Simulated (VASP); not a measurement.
# NaPt2 (Cm) in VASP: single point with r2SCAN

Aim: the single point of NaPt2 with r2SCAN.

Program: VASP 6.6.1. These are calculated values, not measurements. Logs are shortened: lines on timing, memory, paths and dates and some standing lists are left out, and cuts for length are marked.

**1. The cell of the first run**

Symmetry: Cm, No. 8, monoclinic system. The conventional cell has a = 9.164 Å, b = 5.291 Å, c = 5.291 Å, α = 90.00°, β = 125.26°, γ = 90.00°. Na (site symmetry m) has 12 Pt at 2.92 to 3.17 Å and 4 Na at 3.24 Å within 3.8 Å. Na (site symmetry m) has 12 Pt at 3.05 to 3.28 Å and 4 Na at 3.24 Å within 4.0 Å. Pt (site symmetry m) has 6 Pt at 2.65 Å and 6 Na at 3.10 Å within 3.5 Å. Within 3.3 Å of Pt (site symmetry m) lie 6 Pt at 2.51 to 2.79 Å and 6 Na at 2.92 to 3.28 Å. Within 3.3 Å of Pt (site symmetry 1) lie 6 Pt at 2.51 to 2.79 Å and 6 Na at 3.10 Å.

**2. Single point, r2SCAN**

POSCAR

```
NaPt2
1.0
    0.0000000000      3.7410000000      3.7410000000
    3.7410000000      0.0000000000      3.7410000000
    3.7410000000      3.7410000000      0.0000000000
Na Pt
2 4
Direct
    0.7500000000      0.7500000000      0.7500000000
    0.5000000000      0.5000000000      0.5000000000
    0.1250000000      0.1250000000      0.1250000000
    0.6517308206      0.0982691794      0.0982691794
    0.1250000000      0.1250000000      0.6250000000
    0.1250000000      0.6250000000      0.1250000000
```

INCAR.step1

```
PREC = Accurate
ENCUT = 550
ISMEAR = -1
SIGMA = 0.1
LREAL = F
LASPH = T
NELM = 120
NBANDS = 36
GGA = PE
ALGO = Normal
EDIFF = 1E-5
LWAVE = T
LCHARG = F
GGA_COMPAT = F
```

INCAR.step2

```
PREC = Accurate
ENCUT = 550
EDIFF = 1E-6
ISMEAR = -1
SIGMA = 0.1
LREAL = F
LASPH = T
NELM = 120
ALGO = Normal
ISIF = 2
LWAVE = F
LCHARG = F
METAGGA = R2SCAN
LMIXTAU = T
NBANDS = 36
ISTART = 1
GGA_COMPAT = F
```

KPOINTS

```
regular mesh
0
Gamma
  3 3 3
```

Potentials or basis: VASP PAW PBE potentials, release 64 (Na_pv, Pt).

Command:

```console
$ cat potpaw_PBE.64/Na_pv/POTCAR potpaw_PBE.64/Pt/POTCAR > POTCAR
$ cp INCAR.step1 INCAR
$ mpirun -np 1 vasp_std > vasp.out
$ cp INCAR.step2 INCAR
$ mpirun -np 1 vasp_std > vasp.out
```

OUTCAR:

```text
PREC = Accurate
   ENCUT = 550
   EDIFF = 1E-6
   ISMEAR = -1
   LREAL = F
   LASPH = T
   NELM = 120
   ISIF = 2
   METAGGA = R2SCAN
   ISTART = 1

 ion  position               nearest neighbor table
   1  0.750  0.750  0.750-   4 2.92   5 3.10   6 3.10   3 3.10   6 3.10   3 3.10   5 3.10   3 3.10
                             5 3.10   6 3.10
   2  0.500  0.500  0.500-   4 3.05   4 3.05   6 3.10   3 3.10   3 3.10   5 3.10   3 3.10   5 3.10
                             6 3.10   5 3.10   6 3.10
   3  0.125  0.125  0.125-   5 2.65   6 2.65   5 2.65   6 2.65   4 2.65   4 2.65   1 3.10   2 3.10
                             1 3.10   2 3.10   1 3.10   2 3.10
   4  0.652  0.098  0.098-   5 2.51   6 2.51   3 2.65   3 2.65   5 2.79   6 2.79   1 2.92   2 3.05
                             2 3.05
   5  0.125  0.125  0.625-   4 2.51   3 2.65   3 2.65   6 2.65   6 2.65   4 2.79   1 3.10   1 3.10
                             2 3.10   2 3.10   1 3.10   2 3.10
   6  0.125  0.625  0.125-   4 2.51   3 2.65   5 2.65   3 2.65   5 2.65   4 2.79   1 3.10   2 3.10
                             1 3.10   2 3.10   1 3.10   2 3.10

  LATTYP: Found a face centered cubic cell.
 ALAT       =     7.4820000000

  Lattice vectors:

 A1 = (   0.0000000000,   3.7410000000,   3.7410000000)
 A2 = (   3.7410000000,   0.0000000000,   3.7410000000)
 A3 = (   3.7410000000,   3.7410000000,   0.0000000000)

Analysis of symmetry for initial positions (statically):
=====================================================================
 Subroutine PRICEL returns:
 Original cell was already a primitive cell.

 Routine SETGRP: Setting up the symmetry group for a
 face centered cubic supercell.

 Subroutine GETGRP returns: Found  2 space group operations
 (whereof  2 operations were pure point group operations)
 out of a pool of 48 trial point group operations.

The static configuration has the point symmetry C_1h.

Analysis of symmetry for dynamics (positions and initial velocities):
=====================================================================
 Subroutine PRICEL returns:
 Original cell was already a primitive cell.

 Routine SETGRP: Setting up the symmetry group for a
 face centered cubic supercell.

 Subroutine GETGRP returns: Found  2 space group operations
 (whereof  2 operations were pure point group operations)
 out of a pool of 48 trial point group operations.

The dynamic configuration has the point symmetry C_1h.

 Subroutine INISYM returns: Found  2 space group operations
 (whereof  2 operations are pure point group operations),
 and found     1 'primitive' translations

----------------------------------------------------------------------------------------

                                     Primitive cell

  volume of cell :     104.7112

  direct lattice vectors                    reciprocal lattice vectors
     0.000000000  3.741000000  3.741000000    -0.133654103  0.133654103  0.133654103
     3.741000000  0.000000000  3.741000000     0.133654103 -0.133654103  0.133654103
     3.741000000  3.741000000  0.000000000     0.133654103  0.133654103 -0.133654103

  length of vectors
     5.290572937  5.290572937  5.290572937     0.231495697  0.231495697  0.231495697

  position of ions in fractional coordinates (direct lattice)
     0.750000000  0.750000000  0.750000000
     0.500000000  0.500000000  0.500000000
     0.125000000  0.125000000  0.125000000
     0.651730821  0.098269179  0.098269179
     0.125000000  0.125000000  0.625000000
     0.125000000  0.625000000  0.125000000

  ion indices of the primitive-cell ions
   primitive index   ion index
                 1           1
                 2           2
                 3           3
                 4           4
                 5           5
                 6           6

----------------------------------------------------------------------------------------

 KPOINTS: regular mesh

Automatic generation of k-mesh.
 Grid dimensions read from file:
 generate k-points for:    3    3    3

 Generating k-lattice:

  Cartesian coordinates                     Fractional coordinates (reciprocal lattice)
    -0.044551368  0.044551368  0.044551368     0.333333333  0.000000000  0.000000000
     0.044551368 -0.044551368  0.044551368     0.000000000  0.333333333  0.000000000
     0.044551368  0.044551368 -0.044551368     0.000000000  0.000000000  0.333333333

  Length of vectors
     0.077165232  0.077165232  0.077165232

  Shift w.r.t. Gamma in fractional coordinates (k-lattice)
     0.000000000  0.000000000  0.000000000

 Subroutine IBZKPT returns following result:
 ===========================================

 Found     10 irreducible k-points:

 Following reciprocal coordinates:
            Coordinates               Weight
  0.000000  0.000000  0.000000      1.000000
  0.333333  0.000000  0.000000      2.000000
  0.000000  0.333333  0.000000      4.000000
  0.333333  0.333333  0.333333      2.000000
  0.333333  0.333333  0.000000      4.000000
  0.000000  0.333333  0.333333      2.000000
 -0.333333  0.333333  0.000000      4.000000
  0.000000 -0.333333  0.333333      2.000000
  0.333333  0.333333 -0.333333      4.000000
  0.333333 -0.333333 -0.333333      2.000000
   k-points           NKPTS =     10   k-points in BZ     NKDIM =     10   number of bands    NBANDS=     36
   number of dos      NEDOS =    301   number of ions     NIONS =      6
   total plane-waves  NPLWV =  64000
   dimension x,y,z NGX =    40 NGY =   40 NGZ =   40
   dimension x,y,z NGXF=    80 NGYF=   80 NGZF=   80
   ions per type =               2   4
   NGX,Y,Z   is equivalent  to a cutoff of  12.57, 12.57, 12.57 a.u.
   NGXF,Y,Z  is equivalent  to a cutoff of  25.14, 25.14, 25.14 a.u.
 SYSTEM =  unknown system
   PREC   = accura    normal or accurate (medium, high low for compatibility)
   ISTART =      1    job   : 0-new  1-cont  2-samecut
   ICHARG =      0    charge: 1-file 2-atom 10-const
   ISPIN  =      1    spin polarized calculation?
   LNONCOLLINEAR =      F non collinear calculations
   LSORBIT =      F    spin-orbit coupling
   LASPH  =      T    aspherical Exc in radial PAW
   ENCUT  =  550.0 eV  40.42 Ry    6.36 a.u.  10.12 10.12 10.12*2*pi/ulx,y,z
   NELM   =    120;   NELMIN=  2; NELMDL=  0     # of ELM steps
   EDIFF  = 0.1E-05   stopping-criterion for ELM
   LREAL  =      F    real-space projection
   EDIFFG = 0.1E-04   stopping-criterion for IOM
   NSW    =      0    number of steps for IOM
   IBRION =     -1    ionic relax: 0-MD 1-quasi-New 2-CG
   NFREE  =      0    steps in history (QN), initial steepest desc. (CG)
   ISIF   =      2    stress and relaxation
   ISYM   =      2    0-nonsym 1-usesym 2-fastsym
   POTIM  = 0.5000    time-step for ionic-motion
   TEBEG  =    0.0;   TEEND  =   0.0 temperature during run
   PSTRESS=    0.0 pullay stress
   NELECT =      54.0000    total number of electrons
   NUPDOWN=      -1.0000    fix difference up-down
   EMIN   =  10.00;   EMAX   =-10.00  energy-range for DOS
   EFERMI =   0.00;   METHOD = LEGACY
   ISMEAR =    -1;   SIGMA  =   0.10  broadening in eV -4-tet -1-fermi 0-gaus
   EFERMI_NEDOS =   21; number of points for ismear=-14 and -15
   IALGO  =     38    algorithm
   IMIX   =      4    mixing-type and parameters
     AMIX     =   0.40;   BMIX     =  1.00
     AMIX_MAG =   1.60;   BMIX_MAG =  1.00
  volume/ion in A,a.u.               =      17.45       117.77
  Fermi-wavevector in a.u.,A,eV,Ry     =   1.312830  2.480888 23.449936  1.723522
  Thomas-Fermi vector in A             =   2.443195
   LORBIT       =      0    0 simple, 1 ext, 2 COOP (PROOUT), +10 PAW based schemes
   METAGGA = R2SCAN    functional components
   LHFCALC =     F    Hartree Fock is set to
   AEXX    =    0.0000 exact exchange contribution
   IVDW    =     0    specifies the selected vdW correction
   LEPSILON=     F    determine dielectric tensor
   LRPA    =     F    only Hartree local field effects (RPA)
 non-spin polarized calculation
  energy-cutoff  :      550.00
  volume of cell :      104.71
 maximum number of plane-waves:      3119
   NGX = 21   NGY = 21   NGZ = 21

 number of electron      54.0000011 magnetization

 Free energy of the ion-electron system (eV)
  ---------------------------------------------------
  ext. energy  EPLUGINS =         0.00000000
  ---------------------------------------------------
  free energy    TOTEN  =      -215.61480764 eV

  energy without entropy =     -215.49100728  energy(sigma->0) =     -215.55290746

 E-fermi :   5.7649     XC(G=0): -12.0443

 val. band max:        5.6999467878   @ k =   0.0000   0.3333   0.3333
 cond. band min:       5.9552093541   @ k =   0.3333   0.3333  -0.3333
 fundamental gap:      0.2552625663
 Fermi energy:         5.7648538655

 k-point     1 :       0.0000    0.0000    0.0000
  band No.  band energies     occupation
      1     -17.8785      2.00000
      2     -17.8759      2.00000
      3     -17.8738      2.00000
      4     -17.8374      2.00000
      5     -17.8362      2.00000
      6     -17.8344      2.00000
[... 28 lines left out ...]
     35      13.1785      0.00000
     36      13.1812      0.00000

 k-point     2 :       0.3333    0.0000    0.0000
  band No.  band energies     occupation
      1     -17.8811      2.00000
      2     -17.8786      2.00000
      3     -17.8743      2.00000
      4     -17.8362      2.00000
      5     -17.8342      2.00000
      6     -17.8333      2.00000
[... 28 lines left out ...]
     35      14.1432      0.00000
     36      14.7241      0.00000

 k-point     3 :       0.0000    0.3333    0.0000
  band No.  band energies     occupation
      1     -17.8817      2.00000
      2     -17.8769      2.00000
      3     -17.8755      2.00000
      4     -17.8383      2.00000
      5     -17.8338      2.00000
      6     -17.8316      2.00000
[... 28 lines left out ...]
     35      14.2600      0.00000
     36      14.6636      0.00000

 k-point     4 :       0.3333    0.3333    0.3333
  band No.  band energies     occupation
      1     -17.8804      2.00000
      2     -17.8786      2.00000
      3     -17.8750      2.00000
      4     -17.8392      2.00000
      5     -17.8332      2.00000
      6     -17.8313      2.00000
[... 28 lines left out ...]
     35      14.1899      0.00000
     36      14.6504      0.00000

 k-point     5 :       0.3333    0.3333    0.0000
  band No.  band energies     occupation
      1     -17.8854      2.00000
      2     -17.8805      2.00000
      3     -17.8650      2.00000
      4     -17.8477      2.00000
      5     -17.8315      2.00000
      6     -17.8281      2.00000
[... 28 lines left out ...]
     35      15.9139      0.00000
     36      16.1068      0.00000

 k-point     6 :       0.0000    0.3333    0.3333
  band No.  band energies     occupation
      1     -17.8825      2.00000
      2     -17.8822      2.00000
      3     -17.8668      2.00000
      4     -17.8479      2.00000
      5     -17.8298      2.00000
      6     -17.8289      2.00000
[... 28 lines left out ...]
     35      15.8485      0.00000
     36      16.1354      0.00000

 k-point     7 :      -0.3333    0.3333    0.0000
  band No.  band energies     occupation
      1     -17.8871      2.00000
      2     -17.8828      2.00000
      3     -17.8635      2.00000
      4     -17.8480      2.00000
      5     -17.8314      2.00000
      6     -17.8258      2.00000
[... 28 lines left out ...]
     35      14.4633      0.00000
     36      14.9045      0.00000

 k-point     8 :       0.0000   -0.3333    0.3333
  band No.  band energies     occupation
      1     -17.8877      2.00000
      2     -17.8811      2.00000
      3     -17.8649      2.00000
      4     -17.8487      2.00000
      5     -17.8294      2.00000
      6     -17.8267      2.00000
[... 28 lines left out ...]
     35      14.4953      0.00000
     36      14.9428      0.00000

 k-point     9 :       0.3333    0.3333   -0.3333
  band No.  band energies     occupation
      1     -17.8886      2.00000
      2     -17.8804      2.00000
      3     -17.8645      2.00000
      4     -17.8486      2.00000
      5     -17.8297      2.00000
      6     -17.8267      2.00000
[... 28 lines left out ...]
     35      14.4612      0.00000
     36      14.8741      0.00000

 k-point    10 :       0.3333   -0.3333   -0.3333
  band No.  band energies     occupation
      1     -17.8872      2.00000
      2     -17.8819      2.00000
      3     -17.8648      2.00000
      4     -17.8484      2.00000
      5     -17.8301      2.00000
      6     -17.8263      2.00000
[... 28 lines left out ...]
     35      14.4608      0.00000
     36      14.8863      0.00000

------------------------ aborting loop because EDIFF is reached ----------------------------------------

  FORCE on cell =-STRESS in cart. coord.  units (eV):
  Direction    XX          YY          ZZ          XY          YZ          ZX
  --------------------------------------------------------------------------------------
  -------------------------------------------------------------------------------------
  Total        2.1318855      1.6635264      1.6635264     -0.3849474     -0.2473765     -0.3849466
  in kB       32.6198036     25.4534796     25.4534796     -5.8900478     -3.7850879     -5.8900353
  external PRESSURE =      27.8422543 kB  Pullay stress =       0.0000000 kB

 VOLUME and BASIS-vectors are now :
 -----------------------------------------------------------------------------
  energy-cutoff  :      550.00
  volume of cell :      104.71
      direct lattice vectors                 reciprocal lattice vectors
     0.000000000  3.741000000  3.741000000    -0.133654103  0.133654103  0.133654103
     3.741000000  0.000000000  3.741000000     0.133654103 -0.133654103  0.133654103
     3.741000000  3.741000000  0.000000000     0.133654103  0.133654103 -0.133654103

 POSITION                                       TOTAL-FORCE (eV/Angst)
 -----------------------------------------------------------------------------------
      5.61150      5.61150      5.61150        -0.179111     -0.077356     -0.077356
      3.74100      3.74100      3.74100        -0.074381     -0.065005     -0.065005
      0.93525      0.93525      0.93525        -0.131876      0.408018      0.408018
      0.73525      2.80575      2.80575         2.204177     -0.942909     -0.942909
      2.80575      2.80575      0.93525        -0.909405     -0.400826      1.078079
      2.80575      0.93525      2.80575        -0.909405      1.078079     -0.400826
 -----------------------------------------------------------------------------------
    total drift:                               -0.005164     -0.002472     -0.002472

  FREE ENERGIE OF THE ION-ELECTRON SYSTEM (eV)
  ---------------------------------------------------
  free  energy   TOTEN  =      -215.6148076368 eV

  energy  without entropy=     -215.4910072799  energy(sigma->0) =     -215.55290746
```

It took 2.4 min on 1 thread of Intel Xeon 8481C, shared host; peak memory 0.26 GiB.

Results:

* Free energy: -215.6148 eV
* Pressure: 2.8 GPa
* Largest force: 2.576 eV/Å
* Band gap on the k mesh: zero (bands 27 and 28 overlap by 1.95 eV)

Forces on the atoms (eV/Å):
```
Na  -0.179 -0.077 -0.077
Na  -0.074 -0.065 -0.065
Pt  -0.132  0.408  0.408
Pt   2.204 -0.943 -0.943
Pt  -0.909 -0.401  1.078
Pt  -0.909  1.078 -0.401
```

Stress tensor (GPa, compression positive):
```
 3.26 -0.59 -0.59
-0.59  2.55 -0.38
-0.59 -0.38  2.55
```

Caveat: the k points lie up to 0.48 Å⁻¹ apart, too coarse for converged energies and pressures of a metal; the PAW data sets were made with another functional, which shifts forces and pressure a little; spin-orbit coupling is left out, which moves the levels of the heavy elements.

The gap in the log of VASP goes by the Fermi energy; the results here count the filled bands.